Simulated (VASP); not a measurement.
# CuPt7 (Fm-3m) in VASP: single point with r2SCAN

Aim: the single point of CuPt7 with r2SCAN.

Everything below comes from runs of VASP 6.6.1. Logs are shortened: lines on timing, memory, paths and dates and some standing lists are left out, and cuts for length are marked.

### 1 The cell of the first run

The structure is cubic, space group Fm-3m (No. 225). Conventional cell: a = 7.810 Å, b = 7.810 Å, c = 7.810 Å, α = 90.00°, β = 90.00°, γ = 90.00°. Cu (site symmetry m-3m) has 12 Pt at 2.76 Å within 3.6 Å. Pt (site symmetry m-3m) has 12 Pt at 2.76 Å within 3.6 Å. Pt (site symmetry mmm) has 2 Cu at 2.76 Å and 10 Pt at 2.76 Å within 3.6 Å.

### 2 Single point, r2SCAN

File POSCAR:

```
CuPt7
1.0
    0.0000000000      3.9049524876      3.9049524876
    3.9049524876      0.0000000000      3.9049524876
    3.9049524876      3.9049524876      0.0000000000
Cu Pt
1 7
Direct
    0.0000000000      0.0000000000      0.0000000000
    0.5000000000      0.5000000000      0.5000000000
    0.5000000000      0.0000000000      0.0000000000
    0.5000000000      0.0000000000      0.5000000000
    0.0000000000      0.5000000000      0.5000000000
    0.0000000000      0.5000000000      0.0000000000
    0.5000000000      0.5000000000      0.0000000000
    0.0000000000      0.0000000000      0.5000000000
```

File INCAR.step1:

```
SYSTEM = CuPt7
ALGO = Normal ; EDIFF = 1E-4
ENCUT = 520 ; GGA = PE
ISMEAR = -1 ; LASPH = .True.
LCHARG = .False. ; LREAL = .False.
LWAVE = .True. ; NBANDS = 50
NELM = 60 ; PREC = Accurate
SIGMA = 0.05
```

File INCAR.step2:

```
SYSTEM = CuPt7
ALGO = Normal ; EDIFF = 1E-7
ENCUT = 520 ; ISIF = 2
ISMEAR = -1 ; ISTART = 1
LASPH = .True. ; LCHARG = .False.
LMIXTAU = .True. ; LREAL = .False.
LWAVE = .False. ; METAGGA = R2SCAN
NBANDS = 50 ; NELM = 60
PREC = Accurate ; SIGMA = 0.05
```

File KPOINTS:

```
k-points
0
Gamma
  5 5 5
  0 0 0
```

Potentials or basis: VASP PAW PBE potentials, release 64 (Cu, Pt).

Command:

```bash
$ cat potpaw_PBE.64/Cu/POTCAR potpaw_PBE.64/Pt/POTCAR > POTCAR
$ cp INCAR.step1 INCAR
$ mpirun -np 1 vasp_std > vasp.out
$ cp INCAR.step2 INCAR
$ mpirun -np 1 vasp_std > vasp.out
```

OUTCAR:

```text
SYSTEM = CuPt7
   EDIFF = 1E-7
   ENCUT = 520
   ISIF = 2
   ISMEAR = -1
   ISTART = 1
   LASPH = .True.
   LREAL = .False.
   METAGGA = R2SCAN
   NELM = 60
   PREC = Accurate

 ion  position               nearest neighbor table
   1  0.000  0.000  0.000-   3 2.76   6 2.76   8 2.76   4 2.76   5 2.76   8 2.76   5 2.76   6 2.76
                             7 2.76   3 2.76   4 2.76   7 2.76
   2  0.500  0.500  0.500-   4 2.76   5 2.76   7 2.76   3 2.76   6 2.76   7 2.76   3 2.76   4 2.76
                             8 2.76   5 2.76   6 2.76   8 2.76
   3  0.500  0.000  0.000-   1 2.76   4 2.76   7 2.76   2 2.76   4 2.76   8 2.76   2 2.76   6 2.76
                             7 2.76   1 2.76   6 2.76   8 2.76
   4  0.500  0.000  0.500-   2 2.76   3 2.76   8 2.76   1 2.76   3 2.76   7 2.76   2 2.76   5 2.76
                             7 2.76   1 2.76   5 2.76   8 2.76
   5  0.000  0.500  0.500-   2 2.76   6 2.76   8 2.76   1 2.76   6 2.76   7 2.76   1 2.76   4 2.76
                             8 2.76   2 2.76   4 2.76   7 2.76
   6  0.000  0.500  0.000-   1 2.76   5 2.76   7 2.76   2 2.76   5 2.76   8 2.76   1 2.76   3 2.76
                             8 2.76   2 2.76   3 2.76   7 2.76
   7  0.500  0.500  0.000-   2 2.76   3 2.76   6 2.76   2 2.76   4 2.76   5 2.76   1 2.76   3 2.76
                             4 2.76   1 2.76   5 2.76   6 2.76
   8  0.000  0.000  0.500-   1 2.76   4 2.76   5 2.76   1 2.76   3 2.76   6 2.76   2 2.76   5 2.76
                             6 2.76   2 2.76   3 2.76   4 2.76

  LATTYP: Found a face centered cubic cell.
 ALAT       =     7.8099049752

  Lattice vectors:

 A1 = (   0.0000000000,   3.9049524876,   3.9049524876)
 A2 = (   3.9049524876,   0.0000000000,   3.9049524876)
 A3 = (   3.9049524876,   3.9049524876,   0.0000000000)

Analysis of symmetry for initial positions (statically):
=====================================================================
 Subroutine PRICEL returns:
 Original cell was already a primitive cell.

 Routine SETGRP: Setting up the symmetry group for a
 face centered cubic supercell.

 Subroutine GETGRP returns: Found 48 space group operations
 (whereof 48 operations were pure point group operations)
 out of a pool of 48 trial point group operations.

The static configuration has the point symmetry O_h .

Analysis of symmetry for dynamics (positions and initial velocities):
=====================================================================
 Subroutine PRICEL returns:
 Original cell was already a primitive cell.

 Routine SETGRP: Setting up the symmetry group for a
 face centered cubic supercell.

 Subroutine GETGRP returns: Found 48 space group operations
 (whereof 48 operations were pure point group operations)
[... 107 lines left out ...]
   POTIM  = 0.5000    time-step for ionic-motion
   TEBEG  =    0.0;   TEEND  =   0.0 temperature during run
   PSTRESS=    0.0 pullay stress
   NELECT =      81.0000    total number of electrons
   NUPDOWN=      -1.0000    fix difference up-down
   EMIN   =  10.00;   EMAX   =-10.00  energy-range for DOS
   EFERMI =   0.00;   METHOD = LEGACY
   ISMEAR =    -1;   SIGMA  =   0.05  broadening in eV -4-tet -1-fermi 0-gaus
   EFERMI_NEDOS =   21; number of points for ismear=-14 and -15
   IALGO  =     38    algorithm
   IMIX   =      4    mixing-type and parameters
     AMIX     =   0.40;   BMIX     =  1.00
     AMIX_MAG =   1.60;   BMIX_MAG =  1.00
  volume/ion in A,a.u.               =      14.89       100.46
  Fermi-wavevector in a.u.,A,eV,Ry     =   1.439718  2.720672 28.201990  2.072788
  Thomas-Fermi vector in A             =   2.558542
   LORBIT       =      0    0 simple, 1 ext, 2 COOP (PROOUT), +10 PAW based schemes
   METAGGA = R2SCAN    functional components
   LHFCALC =     F    Hartree Fock is set to
   AEXX    =    0.0000 exact exchange contribution
   IVDW    =     0    specifies the selected vdW correction
   LEPSILON=     F    determine dielectric tensor
   LRPA    =     F    only Hartree local field effects (RPA)
 non-spin polarized calculation
  energy-cutoff  :      520.00
  volume of cell :      119.09
 maximum number of plane-waves:      3218
 NGX is ok and might be reduce to    42
   NGX = 21   NGY = 21   NGZ = 21

 number of electron      80.9999997 magnetization

 Free energy of the ion-electron system (eV)
  ---------------------------------------------------
  ext. energy  EPLUGINS =         0.00000000
  ---------------------------------------------------
  free energy    TOTEN  =      -371.90910594 eV

  energy without entropy =     -371.83621947  energy(sigma->0) =     -371.87266271

 E-fermi :  10.3764     XC(G=0): -14.4211

 val. band max:       10.3633825726   @ k =   0.0000   0.0000   0.0000
 cond. band min:      10.3916024031   @ k =  -0.4000   0.2000   0.0000
 fundamental gap:      0.0282198305
 Fermi energy:        10.3763822082

 k-point     1 :       0.0000    0.0000    0.0000
  band No.  band energies     occupation
      1       0.0864      2.00000
      2       2.8981      2.00000
      3       2.9202      2.00000
      4       2.9202      2.00000
      5       2.9202      2.00000
      6       3.3682      2.00000
[... 519 lines left out ...]
     49      18.2567      0.00000
     50      18.4322      0.00000

------------------------ aborting loop because EDIFF is reached ----------------------------------------

  FORCE on cell =-STRESS in cart. coord.  units (eV):
  Direction    XX          YY          ZZ          XY          YZ          ZX
  --------------------------------------------------------------------------------------
  -------------------------------------------------------------------------------------
  Total        0.4958320      0.4958320      0.4958320     -0.0000000      0.0000000      0.0000000
  in kB        6.6706460      6.6706460      6.6706460     -0.0000000      0.0000000      0.0000000
  external PRESSURE =       6.6706460 kB  Pullay stress =       0.0000000 kB

 VOLUME and BASIS-vectors are now :
 -----------------------------------------------------------------------------
  energy-cutoff  :      520.00
  volume of cell :      119.09
      direct lattice vectors                 reciprocal lattice vectors
     0.000000000  3.904952488  3.904952488    -0.128042531  0.128042531  0.128042531
     3.904952488  0.000000000  3.904952488     0.128042531 -0.128042531  0.128042531
     3.904952488  3.904952488  0.000000000     0.128042531  0.128042531 -0.128042531

 POSITION                                       TOTAL-FORCE (eV/Angst)
 -----------------------------------------------------------------------------------
      0.00000      0.00000      0.00000        -0.000000     -0.000000     -0.000000
      3.90495      3.90495      3.90495        -0.000000      0.000000     -0.000000
      0.00000      1.95248      1.95248         0.000000      0.000000     -0.000000
      1.95248      3.90495      1.95248         0.000000     -0.000000      0.000000
      3.90495      1.95248      1.95248         0.000000      0.000000     -0.000000
      1.95248      0.00000      1.95248        -0.000000      0.000000     -0.000000
      1.95248      1.95248      3.90495        -0.000000      0.000000     -0.000000
      1.95248      1.95248      0.00000        -0.000000     -0.000000      0.000000
 -----------------------------------------------------------------------------------
    total drift:                               -0.000000     -0.000000      0.000000

  FREE ENERGIE OF THE ION-ELECTRON SYSTEM (eV)
  ---------------------------------------------------
  free  energy   TOTEN  =      -371.9091059442 eV

  energy  without entropy=     -371.8362194727  energy(sigma->0) =     -371.87266271
```

Run time: 4.8 min. Hardware: 1 thread of Intel Xeon Platinum 8488C (Sapphire Rapids), shared host; peak memory 0.3 GiB.

What came out:

| Item | Value |
| --- | --- |
| Free energy | -371.9091 eV |
| Pressure | 0.7 GPa |
| Band gap on the k mesh | zero (an odd number of electrons rules out a gap without spin polarisation) |

Caveat: the PAW data sets were made with another functional, which shifts forces and pressure a little; spin-orbit coupling is left out, which moves the levels of the heavy elements.

The gap in the log of VASP goes by the Fermi energy; the results here count the filled bands.